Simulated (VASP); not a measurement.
# Band-edge properties of NaCl (Pm-3m), part 2 of 2

The runs below take NaCl at its given cell and follow the band edges through several levels. The start is a computed cell from the Materials Project.

VASP 6.6.1, plane waves and PAW; the level of theory is named at each step.

So far, least gap on mesh and path (eV): 3.83 in steps 3, 5 and 8.

## 10. Bands of the strained cell, strain hydrostatic -0.5 %

The gap is read at the strained, relaxed geometry.

Input file INCAR:

```
SYSTEM = NaCl
PREC = Accurate
ENCUT = 400
EDIFF = 1E-06
NELM = 100
ISMEAR = 0
SIGMA = 0.02
LREAL = .FALSE.
ALGO = Normal
GGA = PS
NBANDS = 19
LORBIT = 11
LWAVE = .FALSE.
LCHARG = .FALSE.
KPAR = 4
ISIF = 2
```

Input file POSCAR:

```
NaCl
1.0
    3.4846790500      0.0000000000      0.0000000000
    0.0000000000      3.4846790500      0.0000000000
    0.0000000000      0.0000000000      3.4846790500
Na Cl
1 1
Direct
    0.0000000000      0.0000000000      0.0000000000
    0.5000000000      0.5000000000      0.5000000000
```

Input file KPOINTS:

```
Automatic mesh
0
Gamma
8 8 8
0 0 0
```

Input file KPOINTS_OPT:

```
Line mode
16
Line-mode
Reciprocal
  0.00000000   0.00000000   0.00000000 GAMMA
  0.00000000   0.50000000   0.00000000 X

  0.00000000   0.50000000   0.00000000 X
  0.50000000   0.50000000   0.00000000 M

  0.50000000   0.50000000   0.00000000 M
  0.00000000   0.00000000   0.00000000 GAMMA

  0.00000000   0.00000000   0.00000000 GAMMA
  0.50000000   0.50000000   0.50000000 R

  0.50000000   0.50000000   0.50000000 R
  0.00000000   0.50000000   0.00000000 X

  0.50000000   0.50000000   0.00000000 M
  0.50000000   0.50000000   0.50000000 R
```

Potentials, in the order of the species: Na_pv and Cl (PBE family, release 64).

On the command line:

```sh
mpirun -np 4 vasp_std
```

Elapsed: 7.2 s, on 4 MPI ranks of AMD EPYC 9R14 (Zen 4), shared host; peak memory 0.49 GiB.

This step gave:

- SCF cycles: 11
- bands: 19
- Fermi energy: 0.6952 eV
- pressure: -1.052 GPa
- least gap on mesh and path: 3.882 eV
- least direct gap on mesh and path: 4.395 eV

Electronic bands along the path, in eV, zero at the valence-band top; v1 is the highest filled band, c1 the lowest empty one:

```csv
point,v3,v2,v1,c1,c2,c3,c4
Γ,-0.51,-0.51,-0.51,3.88,8.39,8.39,15.72
0.47 of the way,-1.87,-0.41,-0.41,5.12,8.99,9.24,13.18
X,-3.07,-0.27,-0.27,6.79,8.59,10.37,11.80
0.47 of the way,-2.78,-1.34,-0.15,7.02,8.01,10.74,11.34
M,-2.36,-2.36,0.00,5.42,9.76,10.96,10.96
0.47 of the way,-1.98,-1.66,-0.24,6.49,8.51,10.29,11.78
Γ,-0.51,-0.51,-0.51,3.88,8.39,8.39,15.72
0.47 of the way,-1.69,-1.32,-1.32,6.81,9.44,9.44,11.41
R,-1.93,-1.93,-1.93,6.96,6.96,6.96,11.78
0.53 of the way,-2.53,-1.25,-1.11,7.05,8.45,8.83,12.21
X,-3.07,-0.27,-0.27,6.79,8.59,10.37,11.80
jump to M,-2.36,-2.36,0.00,5.42,9.76,10.96,10.96
0.47 of the way,-2.18,-2.18,-0.96,5.98,8.51,8.51,12.00
R,-1.93,-1.93,-1.93,6.96,6.96,6.96,11.78
```

Of the projections kept (Na, Cl), the largest for each band there; the rest of the weight can lie on other orbitals:

```csv
point,v3,v2,v1,c1,c2,c3,c4
Γ,Cl 0.99,Cl 0.99,Cl 0.99,Na 0.58,-,-,Na 0.68
X,Cl 0.93,Cl 1.00,Cl 1.00,Na 0.51,Cl 0.55,-,Na 1.00
M,Cl 0.97,Cl 0.97,Cl 1.00,Na 1.00,Cl 1.00,Cl 0.58,Cl 0.58
Γ,Cl 0.99,Cl 0.99,Cl 0.99,Na 0.58,-,-,Na 0.68
R,Cl 1.00,Cl 1.00,Cl 1.00,Na 1.00,Na 1.00,Na 1.00,Na 1.00
X,Cl 0.93,Cl 1.00,Cl 1.00,Na 0.51,Cl 0.55,-,Na 1.00
```

The path shows an indirect gap of 3.88 eV (valence top at M, conduction bottom at Γ). The least direct gap is 4.39 eV.

## 11. Strained cell, atoms relaxed, strain hydrostatic 0.5 %

INCAR: that of step 10 with these lines changed.

```diff
@@ -10,3 +10,3 @@
 GGA = PS
-NBANDS = 19
+NBANDS = 13
 LORBIT = 11
@@ -15,2 +15,5 @@
 KPAR = 4
+IBRION = 2
+NSW = 30
 ISIF = 2
+EDIFFG = -0.003
```

Input file POSCAR:

```
NaCl
1.0
    3.5197009500      0.0000000000      0.0000000000
    0.0000000000      3.5197009500      0.0000000000
    0.0000000000      0.0000000000      3.5197009500
Na Cl
1 1
Direct
    0.0000000000      0.0000000000      0.0000000000
    0.5000000000      0.5000000000      0.5000000000
```

KPOINTS is that of step 10.

On the command line:

```sh
mpirun -np 4 vasp_std
```

Elapsed: 3 s, on 4 MPI ranks; peak memory 0.43 GiB; 8.7 s of CPU time.

The forces vanish from the start, and no atom moves.

## 12. Bands of the strained cell, strain hydrostatic 0.5 %

INCAR: that of step 11 with these lines changed.

```diff
@@ -10,3 +10,3 @@
 GGA = PS
-NBANDS = 13
+NBANDS = 19
 LORBIT = 11
@@ -15,5 +15,2 @@
 KPAR = 4
-IBRION = 2
-NSW = 30
 ISIF = 2
-EDIFFG = -0.003
```

POSCAR is that of step 11.

KPOINTS is that of step 11.

KPOINTS_OPT is that of step 10.

On the command line:

```sh
mpirun -np 4 vasp_std
```

Wall time 7.4 s (4 MPI ranks); peak memory 0.51 GiB; 26 s of CPU time.

Electronic bands along the path, in eV, zero at the valence-band top; v1 is the highest filled band, c1 the lowest empty one:

```
          point     v3     v2     v1    c1    c2     c3     c4
              Γ  -0.49  -0.49  -0.49  3.79  8.42   8.42  15.44
0.53 of the way  -2.03  -0.36  -0.36  5.27  9.18   9.20  12.76
              X  -2.94  -0.25  -0.25  6.69  8.39  10.38  11.73
0.53 of the way  -2.59  -1.48  -0.12  6.64  8.17  10.59  11.40
              M  -2.25  -2.25   0.00  5.43  9.70  10.77  10.77
0.47 of the way  -1.89  -1.58  -0.23  6.36  8.47  10.17  11.71
              Γ  -0.49  -0.49  -0.49  3.79  8.42   8.42  15.44
0.47 of the way  -1.62  -1.25  -1.25  6.67  9.37   9.37  11.28
              R  -1.83  -1.83  -1.83  6.96  6.96   6.96  11.55
0.53 of the way  -2.42  -1.19  -1.05  6.98  8.43   8.70  12.11
              X  -2.94  -0.25  -0.25  6.69  8.39  10.38  11.73
      jump to M  -2.25  -2.25   0.00  5.43  9.70  10.77  10.77
0.47 of the way  -2.08  -2.08  -0.92  5.98  8.46   8.46  11.86
              R  -1.83  -1.83  -1.83  6.96  6.96   6.96  11.55
```

Of the projections kept (Na, Cl), the largest for each band there; the rest of the weight can lie on other orbitals:

```csv
point,v3,v2,v1,c1,c2,c3,c4
Γ,Cl 0.99,Cl 0.99,Cl 0.99,Na 0.59,-,-,Na 0.67
X,Cl 0.94,Cl 1.00,Cl 1.00,Na 0.51,Cl 0.55,-,Na 1.00
M,Cl 0.97,Cl 0.97,Cl 1.00,Na 1.00,Cl 1.00,Cl 0.59,Cl 0.59
Γ,Cl 0.99,Cl 0.99,Cl 0.99,Na 0.59,-,-,Na 0.67
R,Cl 1.00,Cl 1.00,Cl 1.00,Na 1.00,Na 1.00,Na 1.00,Na 1.00
X,Cl 0.94,Cl 1.00,Cl 1.00,Na 0.51,Cl 0.55,-,Na 1.00
```

The path shows an indirect gap of 3.79 eV (valence top at M, conduction bottom at Γ). The least direct gap is 4.28 eV.

## 13. Strained cell, atoms relaxed, strain along x -0.5 %

INCAR: that of step 12 with these lines changed.

```diff
@@ -10,3 +10,3 @@
 GGA = PS
-NBANDS = 19
+NBANDS = 13
 LORBIT = 11
@@ -15,2 +15,5 @@
 KPAR = 4
+IBRION = 2
+NSW = 30
 ISIF = 2
+EDIFFG = -0.003
```

Input file POSCAR:

```
NaCl
1.0
    3.4846790500      0.0000000000      0.0000000000
    0.0000000000      3.5021900000      0.0000000000
    0.0000000000      0.0000000000      3.5021900000
Na Cl
1 1
Direct
    0.0000000000      0.0000000000      0.0000000000
    0.5000000000      0.5000000000      0.5000000000
```

KPOINTS is that of step 12.

On the command line:

```sh
mpirun -np 4 vasp_std
```

Wall time 4.6 s (4 MPI ranks); peak memory 0.48 GiB.

The run keeps the 16 symmetry operations of its start, so it cannot find a distortion of lower symmetry.

The forces vanish from the start, and no atom moves.

## 14. Bands of the strained cell, strain along x -0.5 %

INCAR: that of step 13 with these lines changed.

```diff
@@ -10,3 +10,3 @@
 GGA = PS
-NBANDS = 13
+NBANDS = 19
 LORBIT = 11
@@ -15,5 +15,2 @@
 KPAR = 4
-IBRION = 2
-NSW = 30
 ISIF = 2
-EDIFFG = -0.003
```

POSCAR is that of step 13.

KPOINTS is that of step 13.

Input file KPOINTS_OPT:

```
Line mode
16
Line-mode
Reciprocal
  0.00000000   0.00000000   0.00000000 GAMMA
  0.00000000   0.00000000   0.50000000 X

  0.00000000   0.00000000   0.50000000 X
  0.00000000   0.50000000   0.50000000 M

  0.00000000   0.50000000   0.50000000 M
  0.00000000   0.00000000   0.00000000 GAMMA

  0.00000000   0.00000000   0.00000000 GAMMA
  0.50000000   0.00000000   0.00000000 Z

  0.50000000   0.00000000   0.00000000 Z
  0.50000000   0.00000000   0.50000000 R

  0.50000000   0.00000000   0.50000000 R
  0.50000000   0.50000000   0.50000000 A

  0.50000000   0.50000000   0.50000000 A
  0.50000000   0.00000000   0.00000000 Z

  0.00000000   0.00000000   0.50000000 X
  0.50000000   0.00000000   0.50000000 R

  0.00000000   0.50000000   0.50000000 M
  0.50000000   0.50000000   0.50000000 A
```

On the command line:

```sh
mpirun -np 4 vasp_std
```

It took 12 s on 4 MPI ranks; peak memory 0.58 GiB.

Within 0.02 Å the cell has space group Pm-3m; at a tight tolerance a small distortion makes it P4/mmm.

Electronic bands along the path, in eV, zero at the valence-band top; v1 is the highest filled band, c1 the lowest empty one:

```
          point     v3     v2     v1    c1    c2     c3     c4
              Γ  -0.54  -0.54  -0.50  3.83  8.36   8.41  15.58
0.47 of the way  -1.87  -0.44  -0.39  5.07  8.99   9.18  13.08
              X  -3.04  -0.30  -0.26  6.74  8.49  10.36  11.72
0.47 of the way  -2.76  -1.35  -0.15  6.96  7.97  10.67  11.28
              M  -2.35  -2.35   0.00  5.38  9.75  10.89  10.89
0.47 of the way  -1.98  -1.66  -0.23  6.43  8.48  10.22  11.71
              Γ  -0.54  -0.54  -0.50  3.83  8.36   8.41  15.58
0.47 of the way  -1.85  -0.43  -0.43  5.06  8.96   9.24  13.11
              Z  -3.04  -0.29  -0.29  6.72  8.52  10.35  11.73
0.47 of the way  -2.76  -1.33  -0.18  6.99  7.94  10.68  11.28
              R  -2.35  -2.33  -0.03  5.41  9.70  10.85  10.90
0.47 of the way  -2.17  -2.16  -0.97  5.96  8.46   8.47  11.90
              A  -1.93  -1.91  -1.91  6.94  6.94   6.94  11.68
0.47 of the way  -2.40  -1.40  -1.27  6.86  8.07   8.72  12.17
              Z  -3.04  -0.29  -0.29  6.72  8.52  10.35  11.73
      jump to X  -3.04  -0.30  -0.26  6.74  8.49  10.36  11.72
0.47 of the way  -2.75  -1.33  -0.18  7.00  7.95  10.65  11.33
              R  -2.35  -2.33  -0.03  5.41  9.70  10.85  10.90
      jump to M  -2.35  -2.35   0.00  5.38  9.75  10.89  10.89
0.53 of the way  -2.12  -2.12  -1.16  6.10  8.15   8.15  12.55
              A  -1.93  -1.91  -1.91  6.94  6.94   6.94  11.68
```

Of the projections kept (Na, Cl), the largest for each band there; the rest of the weight can lie on other orbitals:

```
point       v3       v2       v1       c1       c2       c3       c4
    Γ  Cl 0.99  Cl 0.99  Cl 0.99  Na 0.58        -        -  Na 0.67
    X  Cl 0.93  Cl 1.00  Cl 1.00  Na 0.51  Cl 0.55        -  Na 1.00
    M  Cl 0.97  Cl 0.97  Cl 1.00  Na 1.00  Cl 1.00  Cl 0.59  Cl 0.59
    Γ  Cl 0.99  Cl 0.99  Cl 0.99  Na 0.58        -        -  Na 0.67
    Z  Cl 0.93  Cl 1.00  Cl 1.00  Na 0.51  Cl 0.55        -  Na 1.00
    R  Cl 0.97  Cl 0.97  Cl 1.00  Na 1.00  Cl 1.00  Cl 0.58  Cl 0.58
```

## 15. Strained cell, atoms relaxed, strain along x 0.5 %

INCAR: that of step 14 with these lines changed.

```diff
@@ -10,3 +10,3 @@
 GGA = PS
-NBANDS = 19
+NBANDS = 13
 LORBIT = 11
@@ -15,2 +15,5 @@
 KPAR = 4
+IBRION = 2
+NSW = 30
 ISIF = 2
+EDIFFG = -0.003
```

POSCAR: that of step 14 with these lines changed.

```diff
@@ -2,3 +2,3 @@
 1.0
-    3.4846790500      0.0000000000      0.0000000000
+    3.5197009500      0.0000000000      0.0000000000
     0.0000000000      3.5021900000      0.0000000000
```

KPOINTS is that of step 14.

On the command line:

```sh
mpirun -np 4 vasp_std
```

Run time: 4.6 s. Hardware: 4 MPI ranks; peak memory 0.47 GiB; 15 s of CPU time.

The forces vanish from the start, and no atom moves.

## 16. Bands of the strained cell, strain along x 0.5 %

INCAR: that of step 15 with these lines changed.

```diff
@@ -10,3 +10,3 @@
 GGA = PS
-NBANDS = 13
+NBANDS = 19
 LORBIT = 11
@@ -15,5 +15,2 @@
 KPAR = 4
-IBRION = 2
-NSW = 30
 ISIF = 2
-EDIFFG = -0.003
```

POSCAR is that of step 15.

KPOINTS is that of step 15.

KPOINTS_OPT is that of step 14.

On the command line:

```sh
mpirun -np 4 vasp_std
```

It took 12 s on 4 MPI ranks; peak memory 0.6 GiB.

The electronic bands at the labelled points (eV, zero at the valence-band top; v1 is the highest filled band, c1 the lowest empty one):

```
          point     v3     v2     v1    c1    c2     c3     c4
              Γ  -0.53  -0.49  -0.49  3.81  8.38   8.43  15.47
0.47 of the way  -1.82  -0.43  -0.39  5.04  8.98   9.20  13.04
              X  -2.99  -0.29  -0.25  6.71  8.45  10.37  11.68
0.47 of the way  -2.71  -1.30  -0.18  6.99  7.91  10.62  11.30
              M  -2.30  -2.30  -0.03  5.43  9.68  10.82  10.82
0.47 of the way  -1.93  -1.61  -0.27  6.39  8.47  10.22  11.75
              Γ  -0.53  -0.49  -0.49  3.81  8.38   8.43  15.47
0.47 of the way  -1.84  -0.39  -0.39  5.05  9.01   9.15  13.10
              Z  -2.99  -0.26  -0.26  6.72  8.42  10.37  11.77
0.47 of the way  -2.71  -1.31  -0.15  6.96  7.95  10.61  11.30
              R  -2.31  -2.29   0.00  5.41  9.72  10.80  10.85
0.53 of the way  -2.08  -2.07  -1.13  6.11  8.14   8.14  12.48
              A  -1.88  -1.88  -1.86  6.95  6.95   6.96  11.62
0.47 of the way  -2.34  -1.38  -1.24  6.84  8.08   8.73  12.19
              Z  -2.99  -0.26  -0.26  6.72  8.42  10.37  11.77
      jump to X  -2.99  -0.29  -0.25  6.71  8.45  10.37  11.68
0.47 of the way  -2.71  -1.31  -0.14  6.95  7.93  10.65  11.26
              R  -2.31  -2.29   0.00  5.41  9.72  10.80  10.85
      jump to M  -2.30  -2.30  -0.03  5.43  9.68  10.82  10.82
0.47 of the way  -2.12  -2.12  -0.95  5.98  8.45   8.45  11.84
              A  -1.88  -1.88  -1.86  6.95  6.95   6.96  11.62
```

Of the projections kept (Na, Cl), the largest for each band there; the rest of the weight can lie on other orbitals:

```
point       v3       v2       v1       c1       c2       c3       c4
    Γ  Cl 0.99  Cl 0.99  Cl 0.99  Na 0.59        -        -  Na 0.67
    X  Cl 0.93  Cl 1.00  Cl 1.00  Na 0.51  Cl 0.55        -  Na 1.00
    M  Cl 0.97  Cl 0.97  Cl 1.00  Na 1.00  Cl 1.00  Cl 0.58  Cl 0.58
    Γ  Cl 0.99  Cl 0.99  Cl 0.99  Na 0.59        -        -  Na 0.67
    Z  Cl 0.93  Cl 1.00  Cl 1.00  Na 0.50  Cl 0.55        -  Na 1.00
    R  Cl 0.97  Cl 0.97  Cl 1.00  Na 1.00  Cl 1.00  Cl 0.59  Cl 0.59
```

On this path the gap is indirect, 3.81 eV, with the valence top at R and the conduction bottom at Γ. The least direct gap is 4.30 eV.

## 17. Deformation of the gap

This step: gap under strain, PBEsol; plane waves and PAW (VASP 6.6.1).

The slopes are differences of the gaps above.

This step runs nothing: it gathers the runs above.

Linear strain along the axis, or along all three, without spin-orbit coupling; gaps are the least on mesh and path; a direction without two finished runs is left out; the two slopes differ by curvature, or where strain splits an edge or moves it to another point. Gap under strain:

| strain | gap at -0.5 % (eV) | gap unstrained (eV) | gap at +0.5 % (eV) | slope under compression (eV per unit strain) | slope under tension (eV per unit strain) |
| --- | --- | --- | --- | --- | --- |
| hydrostatic | 3.882 | 3.834 | 3.788 | -9.54 | -9.28 |
| along x | 3.83 | 3.834 | 3.808 | 0.92 | -5.16 |

## 18. Orbitals for bands with HSE06

This step: PBE; plane waves and PAW (Na_pv, Cl) (VASP 6.6.1).

The hybrid starts from PBE orbitals, which saves many expensive cycles.

Input file INCAR:

```
SYSTEM = NaCl
PREC = Accurate
ENCUT = 400
EDIFF = 1E-05
NELM = 100
ISMEAR = 0
SIGMA = 0.02
LREAL = .FALSE.
ALGO = Normal
GGA = PE
NBANDS = 13
LORBIT = 11
LWAVE = .TRUE.
LCHARG = .FALSE.
KPAR = 4
```

POSCAR: that of step 16 with these lines changed.

```diff
@@ -2,3 +2,3 @@
 1.0
-    3.5197009500      0.0000000000      0.0000000000
+    3.5021900000      0.0000000000      0.0000000000
     0.0000000000      3.5021900000      0.0000000000
```

Input file KPOINTS:

```
Automatic mesh
0
Gamma
4 4 4
0 0 0
```

On the command line:

```sh
mpirun -np 4 vasp_std
```

Elapsed: 1.8 s, on 4 MPI ranks; peak memory 0.41 GiB.

A gap read on the k-mesh alone can miss the band edges.

This step gave:

| Property | Result |
| --- | --- |
| bands | 13 |
| irreducible k-points | 10 |
| symmetry operations | 48 |
| free energy (TOTEN) | -6.460 eV |
| Fermi energy | 0.5502 eV |
| pressure | 0.004631 GPa |
| gap on the k-mesh | 3.967 eV |
| least direct gap on the k-mesh | 4.458 eV |

At this level the gap is 3.97 eV on the k-mesh of the self-consistent run, which can miss the band edges.

## 19. Bands with HSE06

This step: HSE06; plane waves and PAW (Na_pv, Cl) (VASP 6.6.1).

A quarter of screened exact exchange corrects much of the semilocal gap error; its cost forces a coarser mesh.

Input file INCAR:

```
SYSTEM = NaCl
PREC = Accurate
ENCUT = 400
EDIFF = 1E-06
NELM = 100
ISMEAR = 0
SIGMA = 0.02
LREAL = .FALSE.
ALGO = Normal
LHFCALC = .TRUE.
AEXX = 0.25
GGA = PE
HFSCREEN = 0.2
LASPH = .TRUE.
NBANDS = 13
PRECFOCK = Fast
LORBIT = 11
LWAVE = .FALSE.
LCHARG = .FALSE.
KPAR = 4
ISIF = 2
```

POSCAR is that of step 18.

KPOINTS is that of step 18.

Input file KPOINTS_OPT:

```
Line mode
8
Line-mode
Reciprocal
  0.00000000   0.00000000   0.00000000 GAMMA
  0.00000000   0.50000000   0.00000000 X

  0.00000000   0.50000000   0.00000000 X
  0.50000000   0.50000000   0.00000000 M

  0.50000000   0.50000000   0.00000000 M
  0.00000000   0.00000000   0.00000000 GAMMA

  0.00000000   0.00000000   0.00000000 GAMMA
  0.50000000   0.50000000   0.50000000 R

  0.50000000   0.50000000   0.50000000 R
  0.00000000   0.50000000   0.00000000 X

  0.50000000   0.50000000   0.00000000 M
  0.50000000   0.50000000   0.50000000 R
```

The WAVECAR or CHGCAR of an earlier step is read.

On the command line:

```sh
mpirun -np 4 vasp_std
```

Wall time 72 s (4 MPI ranks); peak memory 0.84 GiB.

The k-mesh is coarse for exact exchange; levels may shift by about 0.1 eV on a finer one.

Numbers from this step:

- SCF cycles: 7
- free energy (TOTEN): -7.567 eV
- Fermi energy: -0.384 eV
- pressure: -0.5550 GPa
- least gap on mesh and path: 5.306 eV
- least direct gap on mesh and path: 5.839 eV

The electronic bands at the labelled points (eV, zero at the valence-band top; v1 is the highest filled band, c1 the lowest empty one):

| point | v3 | v2 | v1 | c1 | c2 | c3 | c4 |
| --- | --- | --- | --- | --- | --- | --- | --- |
| Γ | -0.53 | -0.53 | -0.53 | 5.31 | 9.94 | 9.94 | 17.42 |
| 0.57 of the way | -2.29 | -0.38 | -0.38 | 6.98 | 10.85 | 10.87 | 14.34 |
| X | -3.14 | -0.28 | -0.28 | 8.30 | 10.11 | 11.98 | 13.41 |
| 0.43 of the way | -2.89 | -1.24 | -0.17 | 8.69 | 9.40 | 12.35 | 12.87 |
| M | -2.44 | -2.44 | 0.00 | 6.86 | 11.36 | 12.59 | 12.59 |
| 0.43 of the way | -2.08 | -1.81 | -0.22 | 8.07 | 9.90 | 12.03 | 13.49 |
| Γ | -0.53 | -0.53 | -0.53 | 5.31 | 9.94 | 9.94 | 17.43 |
| 0.43 of the way | -1.62 | -1.26 | -1.26 | 8.05 | 11.13 | 11.13 | 13.09 |
| R | -2.00 | -2.00 | -2.00 | 8.45 | 8.45 | 8.45 | 13.28 |
| 0.57 of the way | -2.67 | -1.16 | -1.03 | 8.63 | 10.21 | 10.27 | 13.81 |
| X | -3.14 | -0.28 | -0.28 | 8.30 | 10.11 | 11.98 | 13.41 |
| jump to M | -2.44 | -2.44 | 0.00 | 6.86 | 11.36 | 12.59 | 12.59 |
| 0.57 of the way | -2.18 | -2.18 | -1.31 | 7.68 | 9.51 | 9.51 | 14.61 |
| R | -2.00 | -2.00 | -2.00 | 8.45 | 8.45 | 8.45 | 13.28 |

Of the projections kept (Na, Cl), the largest for each band there; the rest of the weight can lie on other orbitals:

| point | v3 | v2 | v1 | c1 | c2 | c3 | c4 |
| --- | --- | --- | --- | --- | --- | --- | --- |
| Γ | Cl 0.99 | Cl 0.99 | Cl 0.99 | Na 0.61 | - | - | Na 0.68 |
| X | Cl 0.94 | Cl 1.00 | Cl 1.00 | Na 0.51 | Cl 0.51 | - | Na 1.00 |
| M | Cl 0.98 | Cl 0.98 | Cl 1.00 | Na 1.00 | Cl 1.00 | Cl 0.57 | Cl 0.57 |
| Γ | Cl 0.99 | Cl 0.99 | Cl 0.99 | Na 0.61 | - | - | Na 0.68 |
| R | Cl 1.00 | Cl 1.00 | Cl 1.00 | Na 1.00 | Na 1.00 | Na 1.00 | Na 1.00 |
| X | Cl 0.94 | Cl 1.00 | Cl 1.00 | Na 0.51 | Cl 0.51 | - | Na 1.00 |

At this level the gap is 5.31 eV.

## 20. Summary of results

```json
{
 "gap, PBEsol": "3.83 eV",
 "gap with spin-orbit coupling": "3.83 eV",
 "gap, HSE06 without spin-orbit coupling": "5.31 eV",
 "electron masses, over the table's valid entries, with spin-orbit coupling": "0.36 to 0.36 electron masses",
 "hole masses, over the table's valid entries, with spin-orbit coupling": "0.52 to 4.5 electron masses",
 "mean electronic dielectric constant": "2.75"
}
```

In this Pm-3m structure the PBEsol gap is 3.83 eV and indirect; the smallest direct gap is 4.33 eV. Spin-orbit coupling changes the gap by -1 meV on the same mesh. HSE06, on a coarser mesh, gives 5.31 eV, 1.47 eV more. The masses of the two step lengths differ by up to 1 %, so the edges with valid masses are near parabolic there; other directions were not tested. Stretching all axes by 0.5 % moves the gap by -46 meV. Where a small direct gap sets a mass, a semilocal functional that makes the gap too small makes the mass too light; phonons, excitons and temperature are left out.

[Lines on the potential files, build, host, timing and source positions are cut from VASP's logs without a mark.]

[Logs are printed without paths, hosts, clocks, repeated set-up lines and the standing remarks that a program may print on its own settings, such as how far it seeks lower states.]

[Hosts, paths, dates, database ids (printed as entryN), source tags and the programs' standing remarks are cut or masked in the printed files.]

[In band tables of VASP the shares of atoms and orbitals are scaled to a sum of 1 inside the atoms' spheres.]

[Gaps and slopes under strain along one axis are those of the sampled path and mesh points; where strain splits equal valleys, another of them can be the edge.]
